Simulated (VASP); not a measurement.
**CaSb2: structure and properties in VASP**

How well does rev-vdW-DF2 reproduce what experiment finds for CaSb2? The cell is relaxed first, and properties follow on it. The steps: full relaxation (rev-vdW-DF2), second relaxation, single point with fields (rev-vdW-DF2), bands along the symmetry lines (rev-vdW-DF2), total and projected DOS (rev-vdW-DF2), zone-centre phonons (rev-vdW-DF2), bands along the symmetry lines (rev-vdW-DF2 + SOC) and band structure (rev-vdW-DF2), changed input. The start is a computed cell from the Materials Project.

Calculated with VASP 6.6.1; rev-vdW-DF2; plane waves and PAW (Ca_sv, Sb), in the first sound run; inputs show where later runs differ.

**What experiment says.**

For CaSb2, monoclinic (crushed Sb-flux-grown crystals, 300 K), “Superconductivity and Quantum Oscillations in Single Crystals of the Compensated Semimetal CaSb2” (2021, arxiv:2106.06175) gives, by powder XRD: lattice constant a 4.7404 Å [measurement temperature not stated, presumably room temperature]; lattice constant b 4.1796 Å [measurement temperature not stated, presumably room temperature]; lattice constant c 9.0712 Å [measurement temperature not stated, presumably room temperature].

**1. The starting structure**

Before any relaxation, the start is as follows. It takes space group P2_1/m (No. 11, monoclinic). The conventional cell has a = 4.697 Å, b = 4.271 Å, c = 9.001 Å, α = 90.00°, β = 103.03°, γ = 90.00°. Nearest to Ca lie 8 Sb at 3.28 to 3.46 Å. Sb has 4 Sb at 2.91 to 3.49 Å and 4 Ca at 3.30 to 3.46 Å nearest. Nearest to Sb lie 2 Sb at 2.96 Å and 4 Ca at 3.28 Å. Farther neighbours are not listed.

As a file:

```
Ca Sb
1.0
     4.69673    0.00000    0.00000
     0.00000    4.27080    0.00000
    -2.02930    0.00000    8.76930
Ca Sb
2 4
Direct
  0.40929 0.25000 0.28778
  0.59071 0.75000 0.71222
  0.80039 0.25000 0.01947
  0.19961 0.75000 0.98053
  0.04999 0.25000 0.61697
  0.95001 0.75000 0.38303
```

**2. Full relaxation (rev-vdW-DF2)**

Properties are meant for the cell that this level of theory prefers, so cell and atoms are relaxed first (ISIF = 3) until forces and stress are small; EDIFFG sets the threshold. rev-vdW-DF2 revises the exchange of vdW-DF2 for solids. LUSE_VDW switches on a nonlocal correlation term for dispersion.

File INCAR:

```
SYSTEM = CaSb2
PREC = Accurate
ENCUT = 400
EDIFF = 1E-06
NELM = 100
ISMEAR = 0
SIGMA = 0.05
LREAL = .FALSE.
ALGO = Normal
GGA = MK
AGGAC = 0
LUSE_VDW = .TRUE.
PARAM1 = 0.1234
PARAM2 = 0.711357
ZAB_VDW = -1.8867
LASPH = .TRUE.
NBANDS = 26
LORBIT = 11
LWAVE = .FALSE.
LCHARG = .FALSE.
KPAR = 4
IBRION = 2
NSW = 60
ISIF = 3
EDIFFG = -0.01
```

File POSCAR:

```
CaSb2
1.0
    4.6967320623      0.0000000000      0.0000000000
    0.0000000000      4.2708039100      0.0000000000
   -2.0292980619      0.0000000000      8.7693030101
Ca Sb
2 4
Direct
    0.4092876500      0.2500000000      0.2877824600
    0.5907123500      0.7500000000      0.7122175400
    0.8003916700      0.2500000000      0.0194731400
    0.1996083300      0.7500000000      0.9805268600
    0.0499896000      0.2500000000      0.6169717100
    0.9500104000      0.7500000000      0.3830282900
```

File KPOINTS:

```
Automatic mesh
0
Gamma
5 5 3
0 0 0
```

The projector-augmented-wave data sets are Ca_sv and Sb (PBE family, release 64).

Run with:

```
$ mpirun -np 4 vasp_std
```

What it wrote:

```text
[banner, memory and clock lines left out]
running    4 mpi-ranks, on    1 nodes
 distrk:  each k-point on    1 cores,    4 groups
 distr:  one band on    1 cores,    1 groups

 POSCAR found type information on POSCAR CaSb
 POSCAR found :  2 types and       6 ions
|                                                                             |
|               ----> ADVICE to this user running VASP <----                  |
|                                                                             |
|     You have switched on vdW-DFT.                                           |
|     This routine was written and supplied by Jiri Klimes. We recommend      |
|     that you carefully read and cite the following publications:            |
|       J. Klimes, D.R. Bowler, A. Michelides                                 |
|          J. Phys.: Cond Matt. 22 022201 (2010)                              |
|       J. Klimes, D.R. Bowler, A. Michelides                                 |
|          Phys. Rev. B. 83, 195131 (2011)                                    |
|     and references therein.                                                 |
|                                                                             |

|                                                                             |
|               ----> ADVICE to this user running VASP <----                  |
|                                                                             |
|     You enforced a specific xc type in the INCAR file but a different       |
|     [... a line on the potential file left out ...]
|     I HOPE YOU KNOW WHAT YOU ARE DOING!                                     |
|                                                                             |

 LDA part: xc-table for (Slater+PW92), standard interpolation
 POSCAR, INCAR and KPOINTS ok, starting setup
 FFT: planning ... GRIDC
 FFT: planning ... GRID_SOFT
 FFT: planning ... GRID
 WAVECAR not read
 entering main loop
       N       E                     dE             d eps       ncg     rms          rms(c)
DAV:   1     0.271721076358E+03    0.27172E+03   -0.14907E+04  1264   0.109E+03
DAV:   2     0.717154074083E+01   -0.26455E+03   -0.26101E+03  1400   0.299E+02
DAV:   3    -0.121919450056E+02   -0.19363E+02   -0.19139E+02  2064   0.652E+01
DAV:   4    -0.133821565813E+02   -0.11902E+01   -0.11862E+01  1920   0.143E+01
DAV:   5    -0.134400417134E+02   -0.57885E-01   -0.57874E-01  1928   0.265E+00    0.629E+00
DAV:   6    -0.133293239801E+02    0.11072E+00   -0.20190E-01  1712   0.266E+00    0.388E+00
DAV:   7    -0.133142405867E+02    0.15083E-01   -0.21003E-01  1680   0.297E+00    0.276E-01
DAV:   8    -0.133111663837E+02    0.30742E-02   -0.29921E-02  1576   0.985E-01    0.143E-01
DAV:   9    -0.133114523626E+02   -0.28598E-03   -0.21944E-03  2184   0.212E-01    0.653E-02
DAV:  10    -0.133115215183E+02   -0.69156E-04   -0.22243E-04  1640   0.912E-02    0.205E-02
DAV:  11    -0.133115449960E+02   -0.23478E-04   -0.44796E-05  1648   0.368E-02    0.749E-03
DAV:  12    -0.133115461155E+02   -0.11195E-05   -0.63418E-06  1528   0.123E-02    0.413E-03
DAV:  13    -0.133115460877E+02    0.27785E-07   -0.61297E-07  1032   0.494E-03
   1 F= -.13311546E+02 E0= -.13310880E+02  d E =-.133115E+02
 curvature:   0.00 expect dE= 0.000E+00 dE for cont linesearch  0.000E+00
 trial: gam= 0.00000 g(F)=  0.956E-02 g(S)=  0.161E-01 ort = 0.000E+00 (trialstep = 0.100E+01)
 search vector abs. value=  0.256E-01
 bond charge predicted
       N       E                     dE             d eps       ncg     rms          rms(c)
DAV:   1    -0.133741677453E+02   -0.62622E-01   -0.18632E+00  1366   0.950E+00    0.113E+00
DAV:   2    -0.133454402968E+02    0.28727E-01   -0.12552E-01  1854   0.231E+00    0.713E-01
DAV:   3    -0.133310870997E+02    0.14353E-01   -0.67592E-02  2036   0.165E+00    0.215E-01
DAV:   4    -0.133311180291E+02   -0.30929E-04   -0.74535E-03  1746   0.509E-01    0.122E-01
DAV:   5    -0.133312842153E+02   -0.16619E-03   -0.66103E-04  1914   0.151E-01    0.493E-02
DAV:   6    -0.133313454047E+02   -0.61189E-04   -0.84271E-05  2208   0.458E-02    0.217E-02
DAV:   7    -0.133313551634E+02   -0.97588E-05   -0.13535E-05  2270   0.178E-02    0.248E-03
DAV:   8    -0.133313556183E+02   -0.45487E-06   -0.90439E-07  1048   0.611E-03
   2 F= -.13331356E+02 E0= -.13330509E+02  d E =-.198095E-01
[... from here on, the cycles between the ionic steps are left out ...]
   3 F= -.13338087E+02 E0= -.13337445E+02  d E =-.265412E-01
   4 F= -.13339806E+02 E0= -.13339146E+02  d E =-.282599E-01
   5 F= -.13353140E+02 E0= -.13352371E+02  d E =-.133341E-01
   6 F= -.13357922E+02 E0= -.13357160E+02  d E =-.181160E-01
   7 F= -.13358371E+02 E0= -.13357574E+02  d E =-.185647E-01
   8 F= -.13364145E+02 E0= -.13363346E+02  d E =-.577427E-02
   9 F= -.13366100E+02 E0= -.13365246E+02  d E =-.772981E-02
  10 F= -.13368185E+02 E0= -.13367354E+02  d E =-.208487E-02
  11 F= -.13368905E+02 E0= -.13368093E+02  d E =-.280446E-02
  12 F= -.13369678E+02 E0= -.13368922E+02  d E =-.773293E-03
  13 F= -.13369731E+02 E0= -.13368963E+02  d E =-.826183E-03
  14 F= -.13369939E+02 E0= -.13369197E+02  d E =-.207504E-03
 trial-energy change:   -0.000208  1 .order   -0.000208   -0.000260   -0.000157
 step:   3.5261(harm=  3.5261)  dis= 0.00350  next Energy=   -13.370058 (dE=-0.327E-03)
 bond charge predicted
       N       E                     dE             d eps       ncg     rms          rms(c)
DAV:   1    -0.133704490167E+02   -0.51056E-03   -0.84815E-02  1248   0.192E+00    0.146E-01
DAV:   2    -0.133702398450E+02    0.20917E-03   -0.23345E-03  1624   0.355E-01    0.841E-02
DAV:   3    -0.133700481199E+02    0.19173E-03   -0.30890E-04  1646   0.112E-01    0.102E-02
DAV:   4    -0.133700499026E+02   -0.17827E-05   -0.35053E-05  1932   0.319E-02    0.626E-03
DAV:   5    -0.133700501433E+02   -0.24061E-06   -0.92300E-07  1052   0.666E-03
  15 F= -.13370050E+02 E0= -.13369344E+02  d E =-.319005E-03
 curvature:  -2.08 expect dE=-0.719E-04 dE for cont linesearch -0.116E-06
 trial: gam= 0.21053 g(F)=  0.147E-04 g(S)=  0.199E-04 ort =-0.349E-05 (trialstep = 0.183E+01)
 search vector abs. value=  0.428E-04
 reached required accuracy - stopping structural energy minimisation
```

Run time: 7.5 min. Hardware: 4 MPI ranks of Intel Xeon 6975P-C (Granite Rapids), shared host; peak memory 2.2 GiB.

Lines that name or quote the potential files are left out of all logs, and their timing lines are given in words.

Parts of OUTCAR (step 2):

```text
ion  position               nearest neighbor table
   1  0.409  0.250  0.288-   6 3.28   6 3.28   6 3.28   6 3.28   3 3.30   3 3.35   4 3.46   4 3.46

  LATTYP: Found a simple monoclinic cell.
 ALAT       =     4.6967320623
 B/A-ratio  =     0.9093139343
 C/A-ratio  =     1.9164474679
 COS(beta)  =    -0.2254515035

 Subroutine GETGRP returns: Found  4 space group operations
 (whereof  2 operations were pure point group operations)

The static configuration has the point symmetry S_2 .
 The point group associated with its full space group is C_2h.

 Found     24 irreducible k-points:

   k-points           NKPTS =     24   k-points in BZ     NKDIM =     24   number of bands    NBANDS=     26

   dimension x,y,z NGX =    32 NGY =   28 NGZ =   60
   dimension x,y,z NGXF=    64 NGYF=   56 NGZF=  120

   ENCUT  =  400.0 eV  29.40 Ry    5.42 a.u.   7.66  6.96 14.68*2*pi/ulx,y,z

   NELECT =      40.0000    total number of electrons

 k-points in reciprocal lattice and weights: Automatic mesh
   0.00000000  0.00000000  0.00000000       0.013
   0.20000000  0.00000000  0.00000000       0.027
   0.40000000  0.00000000  0.00000000       0.027
   0.00000000  0.20000000  0.00000000       0.027
   0.20000000  0.20000000  0.00000000       0.053
   0.40000000  0.20000000  0.00000000       0.053
   0.00000000  0.40000000  0.00000000       0.027
   0.20000000  0.40000000  0.00000000       0.053
   0.40000000  0.40000000  0.00000000       0.053
[...]
-0.40000000  0.40000000  0.33333333       0.053
  -0.20000000  0.40000000  0.33333333       0.053

 average (electrostatic) potential at core
       1 -43.6958       2 -43.6958       3 -86.3110       4 -86.3110       5 -86.2666
       6 -86.2666

 E-fermi :   6.4458

 k-point     1 :       0.0000    0.0000    0.0000
  band No.  band energies     occupation
    ...
     15       3.4368      2.00000
     16       4.1550      2.00000
     17       4.1602      2.00000
     18       4.2101      2.00000
     19       5.7744      2.00000
     20       6.7374      0.00000
     21       6.9559      0.00000
     22       7.2819      0.00000
     23       7.7444      0.00000
     24       7.8680      0.00000
    ...

 k-point     2 :       0.2000    0.0000    0.0000
  band No.  band energies     occupation
    ...
     16       4.0969      2.00000
     17       4.3026      2.00000
     18       4.3612      2.00000
     19       5.4265      2.00000
     20       6.2185      2.00000
     21       6.7920      0.00000
     22       6.8903      0.00000
     23       8.0170      0.00000
     24       8.4207      0.00000
     25       8.6130      0.00000
    ...

 k-point     3 :       0.4000    0.0000    0.0000
  band No.  band energies     occupation
    ...
     17       4.4840      2.00000
     18       4.8327      2.00000
     19       5.3637      2.00000
     20       6.0942      2.00000
     21       6.2285      2.00000
     22       7.0861      0.00000
     23       7.2919      0.00000
     24       7.3467      0.00000
     25       8.9046      0.00000
     26       9.0887      0.00000

Total vdW correction in eV:      7.5961218

  Total       -0.0073634     -0.0487168     -0.0003913      0.0000000      0.0000000      0.0046613
  in kB       -0.0695236     -0.4599761     -0.0036946      0.0000000      0.0000000      0.0440115
  external PRESSURE =      -0.1777314 kB  Pullay stress =       0.0000000 kB

  energy-cutoff  :      400.00
  volume of cell :      169.69
      direct lattice vectors                 reciprocal lattice vectors
     4.613357254  0.000000000 -0.037202775     0.217188472  0.000000000  0.052899631
     0.000000000  4.350564517  0.000000000     0.000000000  0.229855228  0.000000000
    -2.063294317  0.000000000  8.471207238     0.000953821  0.000000000  0.118279247

 POSITION                                       TOTAL-FORCE (eV/Angst)
 -----------------------------------------------------------------------------------
      1.29540      1.08764      2.49364         0.005586      0.000000      0.007325
      1.25467      3.26292      5.94036        -0.005586     -0.000000     -0.007325
      3.60760      1.08764      0.13111         0.002318      0.000000      0.004221
     -1.05754      3.26292      8.30290        -0.002318      0.000000     -0.004221
     -1.05630      1.08764      5.27816        -0.004940      0.000000      0.004409
      3.60636      3.26292      3.15585         0.004940      0.000000     -0.004409
 -----------------------------------------------------------------------------------
    total drift:                                0.000000      0.000000      0.000000

  FREE ENERGIE OF THE ION-ELECTRON SYSTEM (eV)
  ---------------------------------------------------
  free  energy   TOTEN  =       -13.3700501433 eV

  energy  without entropy=      -13.3686381976  energy(sigma->0) =      -13.36934417

Total vdW correction in eV:      7.5961036

 reached required accuracy - stopping structural energy minimisation

 total charge
# of ion       s       p       d       tot
------------------------------------------
    1        2.030   5.834   0.290   8.154
    2        2.030   5.834   0.290   8.154
    3        1.199   1.200   0.027   2.426
    4        1.199   1.200   0.027   2.426
    5        1.190   1.242   0.025   2.457
    6        1.190   1.242   0.025   2.457
--------------------------------------------------
tot          8.838  16.553   0.684  26.075

[... 3 further parts left out ...]
```

The k-mesh is coarse for a metal. The PAW data sets were made with PBE, which is usual practice but a small mismatch for other functionals. The run keeps the 4 symmetry operations of its start, so it cannot find a distortion of lower symmetry.

The steps of the relaxation:

| step | energy less that of the first step (eV) | largest force (eV/Å) | pressure (GPa) | volume (Å³) |
| --- | --- | --- | --- | --- |
| 1 | 0.0000 | 0.2442 | -0.60 | 175.90 |
| 2 | -0.0198 | 0.1917 | -0.08 | 173.13 |
| 3 | -0.0265 | 0.1907 | 0.91 | 168.62 |
| 4 | -0.0283 | 0.1886 | 0.58 | 170.03 |
| 5 | -0.0416 | 0.1412 | 0.22 | 170.38 |
| 6 | -0.0464 | 0.1409 | -0.23 | 170.86 |
| 7 | -0.0468 | 0.1387 | -0.13 | 170.75 |
| 8 | -0.0526 | 0.1174 | -0.10 | 170.27 |
| 9 | -0.0546 | 0.0970 | -0.06 | 169.82 |
| 10 | -0.0566 | 0.0664 | 0.07 | 169.42 |
| 11 | -0.0574 | 0.0357 | 0.21 | 169.01 |
| 12 | -0.0581 | 0.0158 | -0.08 | 169.99 |
| 13 | -0.0582 | 0.0141 | -0.02 | 169.80 |
| 14 | -0.0584 | 0.0120 | -0.02 | 169.75 |
| 15 | -0.0585 | 0.0092 | -0.02 | 169.69 |

| cell as run | before | after | change |
| --- | --- | --- | --- |
| a (Å) | 4.697 | 4.614 | -1.8 % |
| b (Å) | 4.271 | 4.351 | +1.9 % |
| c (Å) | 9.001 | 8.719 | -3.1 % |
| β (°) | 103.03 | 104.15 | +1.1 % |
| volume (Å³/atom) | 29.32 | 28.28 | -3.5 % |

The atoms that moved most (Å, as changes of fractional coordinates times the final cell):

| atom | dx | dy | dz | length |
| --- | --- | --- | --- | --- |
| Ca2 | -0.001 | 0.000 | -0.071 | 0.071 |
| Ca1 | 0.001 | 0.000 | 0.071 | 0.071 |
| Sb5 | -0.014 | 0.000 | 0.054 | 0.055 |
| Sb6 | 0.014 | 0.000 | -0.054 | 0.055 |
| Sb4 | 0.045 | 0.000 | 0.004 | 0.045 |
| Sb3 | -0.045 | 0.000 | -0.004 | 0.045 |

The relaxed structure:

```xyz
6
Lattice="4.6134 0.0000 -0.0372 0.0000 4.3506 0.0000 -2.0633 0.0000 8.4712" Properties=species:S:1:pos:R:3 pbc="T T T"
Ca    1.2954    1.0876    2.4936
Ca    1.2547    3.2629    5.9404
Sb    3.6076    1.0876    0.1311
Sb   -1.0575    3.2629    8.3029
Sb   -1.0563    1.0876    5.2782
Sb    3.6064    3.2629    3.1558
```

This step gave:

- electrons: 40
- bands: 26
- irreducible k-points: 24
- symmetry operations: 4
- free energy (TOTEN): -13.37 eV
- energy at zero smearing: -13.37 eV
- Fermi energy: 6.446 eV
- pressure: -0.01777 GPa
- metallic: yes
- SCF cycles over all ionic steps: 105

It ends with a largest force of 0.009 eV/Å and a pressure of -0.02 GPa.

(Part 1 of 6 ends here.)

[Lines on the potential files, build, host, timing and source positions are cut from VASP's logs without a mark.]

[Logs are printed without paths, hosts, clocks, repeated set-up lines and the standing remarks that a program may print on its own settings, such as how far it seeks lower states.]

[Hosts, paths, dates, database ids (printed as entryN), source tags and the programs' standing remarks are cut or masked in the printed files.]

[A measured line is paired with the nearest computed mode of its activity, which favours agreement.]

[In band tables of VASP the shares of atoms and orbitals are scaled to a sum of 1 inside the atoms' spheres.]
